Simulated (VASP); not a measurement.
# PbSe (Clausthalite) with PBE + D3(BJ): from relaxation to properties, part 3 of 3

Aim: relax PbSe (Clausthalite), then compute properties on the relaxed cell. The start is a cell from a database of measured crystal structures.

VASP 6.6.1; PBE with D3(BJ); plane waves and PAW (Pb_d, Se).

So far, gap on the k-mesh (eV): step 2 (relaxing cell and atoms (PBE + D3(BJ))) 0.308; step 5 (density of states (PBE + D3(BJ))) 0.699. The relaxed cell has a = 6.131 Å (conventional setting).

### 6. Vibrations at Γ (PBE + D3(BJ))

Zone-centre modes test whether the atoms sit at a minimum within this cell. IBRION = 6 takes the force constants from differences of forces between displaced cells, so the forces must be tight.

Contents of INCAR:

```
SYSTEM = PbSe
PREC = Accurate
ENCUT = 400
EDIFF = 1E-08
NELM = 100
ISMEAR = 0
SIGMA = 0.05
LREAL = .FALSE.
ALGO = Normal
GGA = PE
IVDW = 12
NBANDS = 16
LORBIT = 11
LWAVE = .FALSE.
LCHARG = .FALSE.
KPAR = 2
IBRION = 6
NFREE = 2
POTIM = 0.015
ISIF = 2
NSW = 1
```

Contents of POSCAR:

```
PbSe
1.0
    0.0000000000      3.0653755979      3.0653755979
    3.0653755979      0.0000000000      3.0653755979
    3.0653755979      3.0653755979      0.0000000000
Pb Se
1 1
Direct
    0.0000000000      0.0000000000      0.0000000000
    0.5000000000      0.5000000000      0.5000000000
```

Contents of KPOINTS:

```
Automatic mesh
0
Gamma
6 6 6
0 0 0
```

PAW data sets: Pb_d and Se (PBE family, release 64).

Command:

```console
mpirun -np 2 vasp_std
```

Log:

```text
[... set-up lines as in an earlier step ...]
 entering main loop
       N       E                     dE             d eps       ncg     rms          rms(c)
DAV:   1     0.143954296770E+03    0.14395E+03   -0.83057E+03   512   0.105E+03
DAV:   2     0.138279167523E+01   -0.14257E+03   -0.13848E+03   544   0.296E+02
DAV:   3    -0.827943946924E+01   -0.96622E+01   -0.96302E+01   704   0.827E+01
DAV:   4    -0.846876870789E+01   -0.18933E+00   -0.18928E+00   600   0.140E+01
DAV:   5    -0.847446717804E+01   -0.56985E-02   -0.56982E-02   728   0.214E+00    0.277E+00
DAV:   6    -0.818661225869E+01    0.28785E+00   -0.75253E-01   768   0.610E+00    0.157E+00
DAV:   7    -0.818196980792E+01    0.46425E-02   -0.12239E-01   656   0.174E+00    0.867E-01
DAV:   8    -0.818537621398E+01   -0.34064E-02   -0.13918E-02   624   0.133E+00    0.176E-01
DAV:   9    -0.818487205863E+01    0.50416E-03   -0.29503E-03   792   0.540E-01    0.522E-02
DAV:  10    -0.818495150351E+01   -0.79445E-04   -0.22259E-04   624   0.926E-02    0.180E-02
DAV:  11    -0.818495779817E+01   -0.62947E-05   -0.47523E-05   672   0.742E-02    0.666E-03
DAV:  12    -0.818495793072E+01   -0.13255E-06   -0.26219E-06   640   0.126E-02    0.153E-03
DAV:  13    -0.818495800676E+01   -0.76039E-07   -0.11762E-07   672   0.328E-03    0.414E-04
DAV:  14    -0.818495803362E+01   -0.26865E-07   -0.59895E-08   592   0.135E-03    0.138E-04
DAV:  15    -0.818495803881E+01   -0.51825E-08   -0.10297E-09   520   0.237E-04
   1 F= -.89180576E+01 E0= -.89180576E+01  d E =-.803519E-07
 Found     2 degrees of freedom:
 Finite differences POTIM= 0.01500 DOF=   2
 bond charge predicted
       N       E                     dE             d eps       ncg     rms          rms(c)
DAV:   1    -0.818182712876E+01    0.31309E-02   -0.15988E+00  1216   0.694E+00    0.833E-02
DAV:   2    -0.818493177878E+01   -0.31047E-02   -0.31977E-02  1400   0.166E+00    0.401E-02
DAV:   3    -0.818492761885E+01    0.41599E-05   -0.19978E-04  1384   0.134E-01    0.271E-02
DAV:   4    -0.818492235485E+01    0.52640E-05   -0.44220E-05  1256   0.992E-02    0.945E-03
DAV:   5    -0.818492446223E+01   -0.21074E-05   -0.71554E-06  1464   0.343E-02    0.289E-03
DAV:   6    -0.818492416904E+01    0.29318E-06   -0.51604E-07  1328   0.109E-02    0.123E-03
DAV:   7    -0.818492406973E+01    0.99314E-07   -0.15465E-07  1304   0.552E-03    0.256E-04
DAV:   8    -0.818492406539E+01    0.43397E-08   -0.47927E-09   672   0.604E-04
   2 F= -.89180246E+01 E0= -.89180245E+01  d E =-.658748E-07
[...]
3 F= -.89180246E+01 E0= -.89180245E+01  d E =-.658605E-07
[...]
4 F= -.89180275E+01 E0= -.89180274E+01  d E =-.658744E-07
 Finite differences progress:
  Degree of freedom:   2/  2
  Displacement:        1/  2
  Total:               3/  4
 bond charge predicted
       N       E                     dE             d eps       ncg     rms          rms(c)
DAV:   1    -0.818265796158E+01    0.22690E-02   -0.64633E-01   960   0.300E+00    0.169E-01
DAV:   2    -0.818498809953E+01   -0.23301E-02   -0.24460E-02  1184   0.947E-01    0.462E-02
DAV:   3    -0.818493675642E+01    0.51343E-04   -0.29200E-04  1224   0.106E-01    0.296E-02
DAV:   4    -0.818492529243E+01    0.11464E-04   -0.10986E-04  1208   0.529E-02    0.986E-03
DAV:   5    -0.818492694932E+01   -0.16569E-05   -0.16490E-05  1184   0.222E-02    0.630E-03
DAV:   6    -0.818492699222E+01   -0.42899E-07   -0.64222E-07  1248   0.504E-03    0.369E-03
DAV:   7    -0.818492694719E+01    0.45030E-07   -0.17345E-07  1216   0.274E-03    0.456E-04
DAV:   8    -0.818492695102E+01   -0.38256E-08   -0.41412E-08  1160   0.107E-03
   5 F= -.89180275E+01 E0= -.89180274E+01  d E =-.658562E-07
 Finite differences progress:
  Degree of freedom:   2/  2
  Displacement:        2/  2
  Total:               4/  4
```

It took 25 s on 2 MPI ranks of Intel Xeon 6975P-C (Granite Rapids), shared host; peak memory 0.34 GiB; 48 s of CPU time.

OUTCAR, selected parts (step 6):

```text
   NELECT =      20.0000    total number of electrons

 Edisp (eV)   -0.73310

 E-fermi :   5.1605

 k-point     1 :       0.0000    0.0000    0.0000
  band No.  band energies     occupation
    ...
      6      -8.5462      2.00000
      7      -1.3006      2.00000
      8       3.1514      2.00000
      9       3.1519      2.00000
     10       3.1519      2.00000
     11       9.7113      0.00000
     12       9.7113      0.00000
     13       9.7132      0.00000
     14      11.5368      0.00000
     15      11.5382      0.00000
    ...

 Edisp (eV)   -0.73310

  Total       0.00364    -0.00005    -0.00005     0.00000     0.00000     0.00000
  in kB       0.10131    -0.00146    -0.00146     0.00000     0.00000     0.00000
  external pressure =        0.03 kB  Pullay stress =        0.00 kB

 POSITION                                       TOTAL-FORCE (eV/Angst)
 -----------------------------------------------------------------------------------
      0.00000      0.00000      0.00000        -0.004075      0.000000      0.000000
      3.05038      3.06538      3.06538         0.004075      0.000000      0.000000
 -----------------------------------------------------------------------------------
    total drift:                               -0.000014      0.000000      0.000000

  FREE ENERGIE OF THE ION-ELECTRON SYSTEM (eV)
  ---------------------------------------------------
  free  energy   TOTEN  =        -8.9180274513 eV

  energy  without entropy=       -8.9180273855  energy(sigma->0) =       -8.91802742

 Eigenvectors and eigenvalues of the dynamical matrix
 ----------------------------------------------------

   1 f  =    1.085108 THz     6.817933 2PiTHz   36.195300 cm-1     4.487643 meV
             X         Y         Z           dx          dy          dz
      0.000000  0.000000  0.000000     0.536848    0.000000    0.000000
      3.065376  3.065376  3.065376    -0.843679   -0.000000    0.000000

   2 f  =    1.085108 THz     6.817933 2PiTHz   36.195300 cm-1     4.487643 meV
             X         Y         Z           dx          dy          dz
      0.000000  0.000000  0.000000     0.000000   -0.536848   -0.000000
      3.065376  3.065376  3.065376    -0.000000    0.843679   -0.000000

   3 f  =    1.085108 THz     6.817933 2PiTHz   36.195300 cm-1     4.487643 meV
             X         Y         Z           dx          dy          dz
      0.000000  0.000000  0.000000     0.000000    0.000000   -0.536848
      3.065376  3.065376  3.065376     0.000000    0.000000    0.843679

   4 f/i=    0.014802 THz     0.093004 2PiTHz    0.493742 cm-1     0.061216 meV
             X         Y         Z           dx          dy          dz
      0.000000  0.000000  0.000000    -0.062096    0.806185   -0.240841
      3.065376  3.065376  3.065376    -0.039513    0.512989   -0.153252

   5 f/i=    0.014802 THz     0.093004 2PiTHz    0.493742 cm-1     0.061216 meV
             X         Y         Z           dx          dy          dz
      0.000000  0.000000  0.000000     0.841379    0.060800   -0.013412
      3.065376  3.065376  3.065376     0.535384    0.038688   -0.008534

   6 f/i=    0.014802 THz     0.093004 2PiTHz    0.493742 cm-1     0.061216 meV
             X         Y         Z           dx          dy          dz
      0.000000  0.000000  0.000000    -0.004541    0.241172    0.808462
      3.065376  3.065376  3.065376    -0.002889    0.153462    0.514438

 ELASTIC MODULI CONTR FROM IONIC RELAXATION (kBar)
 Direction    XX          YY          ZZ          XY          YZ          ZX
 --------------------------------------------------------------------------------
 XX           0.0000      0.0000      0.0000      0.0000      0.0000      0.0000
 YY           0.0000      0.0000      0.0000      0.0000      0.0000      0.0000
 ZZ           0.0000      0.0000      0.0000      0.0000      0.0000      0.0000
 XY           0.0000      0.0000      0.0000      0.0000      0.0000      0.0000
 YZ           0.0000      0.0000      0.0000      0.0000      0.0000      0.0000
 ZX           0.0000      0.0000      0.0000      0.0000      0.0000      0.0000
 --------------------------------------------------------------------------------

[... 8 parts as in an earlier step ...]

[... 9 further parts left out ...]
```

CONTCAR:

```
PbSe
   1.00000000000000
     0.0000000000000000    3.0653755979000001    3.0653755979000001
     3.0653755979000001    0.0000000000000000    3.0653755979000001
     3.0653755979000001    3.0653755979000001    0.0000000000000000
  Pb              Se
     1     1
Direct
     0.0000000000000000    0.0000000000000000    0.0000000000000000
     0.5024466822288067    0.4975533177711932    0.4975533177711933
```

The last energy, forces, stress and levels in OUTCAR belong to the last displaced cell, not to the cell of POSCAR.

This step gave:

```yaml
bands: 16
irreducible_k_points: 16
pressure_of_the_cell: 0.002198 GPa
largest_force_of_the_cell: 0 eV/Å
```

Transverse limit, no LO-TO splitting. The modes at Γ (shares of kinetic energy by element, %):

```
mode  frequency (cm⁻¹)  symmetry  Pb %  Se %
   1              -0.5  acoustic    71    29
   2              -0.5  acoustic    71    29
   3              -0.5  acoustic    71    29
   4              36.2       T1u    29    71
   5              36.2       T1u    29    71
   6              36.2       T1u    29    71
```

Displacements in mode 4 (36.2 cm⁻¹), the largest set to 1:
```
Pb1  0.00  0.00 -0.39
Se2  0.00  0.00  1.00
```

The three acoustic modes lie within 0.5 cm⁻¹ of zero, and all others are real. By the characters of their eigenvectors the optical modes sort into (cm⁻¹) infrared active: T1u 36.

### 7. Optical spectrum (PBE + D3(BJ))

LOPTICS sums transitions from filled to empty bands. The mesh is finer than in the run before. NBANDS is raised for it.

Contents of INCAR:

```
SYSTEM = PbSe
PREC = Accurate
ENCUT = 400
EDIFF = 1E-06
NELM = 100
ISMEAR = 0
SIGMA = 0.05
LREAL = .FALSE.
ALGO = Normal
GGA = PE
IVDW = 12
NBANDS = 26
LORBIT = 11
LWAVE = .FALSE.
LCHARG = .FALSE.
KPAR = 2
LOPTICS = .TRUE.
NEDOS = 1500
CSHIFT = 0.1
```

POSCAR is that of step 6.

Contents of KPOINTS:

```
Automatic mesh
0
Gamma
9 9 9
0 0 0
```

Command:

```console
mpirun -np 2 vasp_std
```

Log:

```text
[... set-up lines as in an earlier step ...]
 entering main loop
       N       E                     dE             d eps       ncg     rms          rms(c)
DAV:   1     0.160971444581E+03    0.16097E+03   -0.74227E+03  1844   0.641E+02
DAV:   2     0.519263382945E+01   -0.15578E+03   -0.14462E+03  1970   0.217E+02
DAV:   3    -0.814034278716E+01   -0.13333E+02   -0.13191E+02  2272   0.683E+01
DAV:   4    -0.846313963674E+01   -0.32280E+00   -0.32251E+00  2248   0.108E+01
DAV:   5    -0.847324890552E+01   -0.10109E-01   -0.10108E-01  2488   0.191E+00    0.277E+00
DAV:   6    -0.818366597890E+01    0.28958E+00   -0.49448E-01  2926   0.377E+00    0.158E+00
DAV:   7    -0.817899764376E+01    0.46683E-02   -0.10285E-01  2364   0.110E+00    0.851E-01
DAV:   8    -0.818228871574E+01   -0.32911E-02   -0.10729E-02  2186   0.783E-01    0.127E-01
DAV:   9    -0.818194536313E+01    0.34335E-03   -0.19198E-03  2658   0.304E-01    0.529E-02
DAV:  10    -0.818200080418E+01   -0.55441E-04   -0.25645E-04  2018   0.601E-02    0.183E-02
DAV:  11    -0.818201542821E+01   -0.14624E-04   -0.38261E-05  2158   0.407E-02    0.139E-02
DAV:  12    -0.818201493260E+01    0.49561E-06   -0.14499E-06  2258   0.662E-03
   1 F= -.89151145E+01 E0= -.89151145E+01  d E =-.940436E-11
 optical routines
 imaginary and real dielectric function
 recalculating local potential from charge density
 direction            1
 direction            2
 direction            3
```

Elapsed: 12 s, on 2 MPI ranks; peak memory 0.4 GiB.

OUTCAR, selected parts (step 7):

```text
   k-points           NKPTS =     35   k-points in BZ     NKDIM =     35   number of bands    NBANDS=     26

   NELECT =      20.0000    total number of electrons

 E-fermi :   5.0421

 k-point     1 :       0.0000    0.0000    0.0000
  band No.  band energies     occupation
    ...
      6      -8.5435      2.00000
      7      -1.2999      2.00000
      8       3.1541      2.00000
      9       3.1541      2.00000
     10       3.1541      2.00000
     11       9.7131      0.00000
     12       9.7131      0.00000
     13       9.7131      0.00000
     14      11.5377      0.00000
     15      11.5377      0.00000
    ...

 Edisp (eV)   -0.73310

  Total       0.00669     0.00669     0.00669     0.00000     0.00000     0.00000
  in kB       0.18596     0.18596     0.18596     0.00000     0.00000     0.00000
  external pressure =        0.19 kB  Pullay stress =        0.00 kB

 POSITION                                       TOTAL-FORCE (eV/Angst)
 -----------------------------------------------------------------------------------
      0.00000      0.00000      0.00000         0.000000      0.000000     -0.000000
      3.06538      3.06538      3.06538         0.000000     -0.000000      0.000000
 -----------------------------------------------------------------------------------
    total drift:                               -0.000000      0.000000      0.000000

  FREE ENERGIE OF THE ION-ELECTRON SYSTEM (eV)
  ---------------------------------------------------
  free  energy   TOTEN  =        -8.9151145195 eV

  energy  without entropy=       -8.9151145195  energy(sigma->0) =       -8.91511452

 plasma frequency squared (from intraband transitions) (eV^2)
  --------------------------------------------------------------------------------------
       0.000       0.000      -0.000
       0.000       0.000       0.000
       0.000       0.000       0.000

[... 8 parts as in an earlier step ...]

[... 8 further parts left out ...]
```

With so small a gap the low-energy part of the spectrum hangs on the few k-points near the gap and is not converged. These are independent-particle spectra without excitons or local fields, and fine structure depends on the mesh and on CSHIFT.

Numbers from this step:

| Quantity | Value |
| --- | --- |
| bands | 26 |
| irreducible k-points | 35 |
| Fermi energy | 5.042 eV |
| pressure | 0.01860 GPa |

The imaginary dielectric function, xx has structure finer than the step of the table below, so its rows give means over 1 eV, whole bins alone (the curve runs from 0 to 25.0 eV). Peaks (eV: height): 1.3: 14.3, 2.3: 58.1, 2.9: 42.4.

Table of imaginary dielectric function, xx by photon energy; means over each step:

| photon energy (eV) | imaginary dielectric function, xx |
| --- | --- |
| 1 | 4.98 |
| 2 | 25.4 |
| 3 | 25.6 |
| 4 | 9.30 |
| 5 | 3.99 |
| 6 | 2.79 |
| 7 | 2.97 |
| 8 | 3.69 |
| 9 | 2.41 |
| 10 | 2.08 |
| 11 | 1.52 |
| 12 | 1.19 |
| 13 | 0.821 |
| 14 | 0.457 |
| 15 | 0.394 |
| 16 | 0.342 |
| 17 | 0.327 |
| 18 | 0.497 |
| 19 | 0.572 |
| 20 | 0.466 |
| 21 | 0.513 |
| 22 | 0.275 |
| 23 | 0.174 |
| 24 | 0.120 |

Real dielectric function, xx against photon energy:

```
photon energy (eV)  real dielectric function, xx
                 0                          20.8
                 1                          27.0
                 2                          38.2
                 3                         -22.6
                 4                         -9.03
                 5                         -3.93
                 6                        -0.643
                 7                         -1.11
                 8                         -1.11
                 9                        -0.917
                10                         -1.41
                11                        -0.893
                12                        -0.572
                13                        -0.441
                14                        -0.474
                15                        -0.131
                16                         0.142
                17                         0.346
                18                         0.548
                19                         0.330
                20                         0.289
                21                         0.227
                22                         0.270
                23                         0.389
                24                         0.511
```

This mesh misses the point of the least direct gap (0.31 eV in the band run), so the true onset lies lower. The mean of ε2 over directions passes 5 % of its top at 1.06 eV, against a least direct gap of 0.70 eV on this mesh, so the first direct transitions are weak, forbidden or few.

### 8. Ionic relaxation at fixed cell (PBE + D3(BJ)), changed input

This run is made with a changed input; what comes of it follows.

Contents of INCAR:

```
SYSTEM = PbSe
PREC = Accurate
ENCUT = 400
EDIFF = 1E-06
NELM = 53
ISMEAR = 0
SIGMA = 0.05
LREAL = .FALSE.
ALGO = Normal
GGA = XX
IVDW = 12
NBANDS = 16
LORBIT = 11
LWAVE = .FALSE.
LCHARG = .FALSE.
KPAR = 2
IBRION = 2
NSW = 30
ISIF = 2
EDIFFG = -0.01
```

POSCAR is that of step 7.

Contents of KPOINTS:

```
Automatic mesh
0
Gamma
6 6 6
0 0 0
```

Command:

```console
mpirun -np 2 vasp_std
```

Log:

```text
[banner, memory and clock lines left out]
running    2 mpi-ranks, on    1 nodes
[...]
|                                                                             |
|     EEEEEEE  RRRRRR   RRRRRR   OOOOOOO  RRRRRR      ###     ###     ###     |
|     E        R     R  R     R  O     O  R     R     ###     ###     ###     |
|     E        R     R  R     R  O     O  R     R     ###     ###     ###     |
|     EEEEE    RRRRRR   RRRRRR   O     O  RRRRRR       #       #       #      |
|     E        R   R    R   R    O     O  R   R                               |
|     E        R    R   R    R   O     O  R    R      ###     ###     ###     |
|     EEEEEEE  R     R  R     R  OOOOOOO  R     R     ###     ###     ###     |
|                                                                             |
|     Error: One of the selected functionals does not exist.                  |
|                                                                             |
|       ---->  I REFUSE TO CONTINUE WITH THIS SICK JOB ... BYE!!! <----       |
|                                                                             |

1
1
```

Wall time 1.8 s (2 MPI ranks).

The input was rejected at the start.

VASP's message: “Error: One of the selected functionals does not exist.”. No number of this run is used.

The fault in the input: unknown functional word (GGA = "XX"). Use a GGA word that VASP lists.

### 9. Summary of results

- relaxed volume: 28.80 Å³/atom
- relaxed conventional cell a, b, c: 6.131, 6.131, 6.131 Å
- space group after relaxing, within 0.02 Å: Fm-3m (No. 225)
- band gap: 0.308 eV, direct
- gap among the points of the DOS mesh alone, an upper bound: 0.699 eV
- highest zone-centre mode: 36.2 cm⁻¹
- strongest peak of ε2, mean over directions: 2.32 eV

In words: With PBE + D3(BJ), PbSe (Clausthalite) relaxes to 28.80 Å³/atom in space group Fm-3m (held by the symmetry of the run) and has a direct gap of 0.308 eV. Against the listed cell the volume lies +0.5 %. Bands along the symmetry lines (PBE + D3(BJ)): The path shows a direct gap of 0.31 eV (valence top at L, conduction bottom at L). Vibrations at Γ (PBE + D3(BJ)): The highest mode in this list at Γ, 36.2 cm⁻¹, is mostly motion of Se (71 % of the kinetic energy). Experiment finds a gap of 0.24 eV (pmc:9296461); the computed 0.31 eV is not graded against it, since it lacks spin-orbit coupling or the sample's magnetic order. Spin-orbit coupling is left out, and with elements this heavy it would split and shift bands near the edges, and it can change the kind of a small gap. Modes at Γ alone can't show that the crystal is stable at other wave vectors, and the LO-TO splitting is not included. No search among competing phases was made, and a listed structure need not be the one stable at ambient conditions. All values are for a static lattice at zero temperature.

[Lines on the potential files, build, host, timing and source positions are cut from VASP's logs without a mark.]

[Logs are printed without paths, hosts, clocks, repeated set-up lines and the standing remarks that a program may print on its own settings, such as how far it seeks lower states.]

[Hosts, paths, dates, database ids (printed as entryN), source tags and the programs' standing remarks are cut or masked in the printed files.]

[A measured line is paired with the nearest computed mode of its activity, which favours agreement.]

[In band tables of VASP the shares of atoms and orbitals are scaled to a sum of 1 inside the atoms' spheres.]
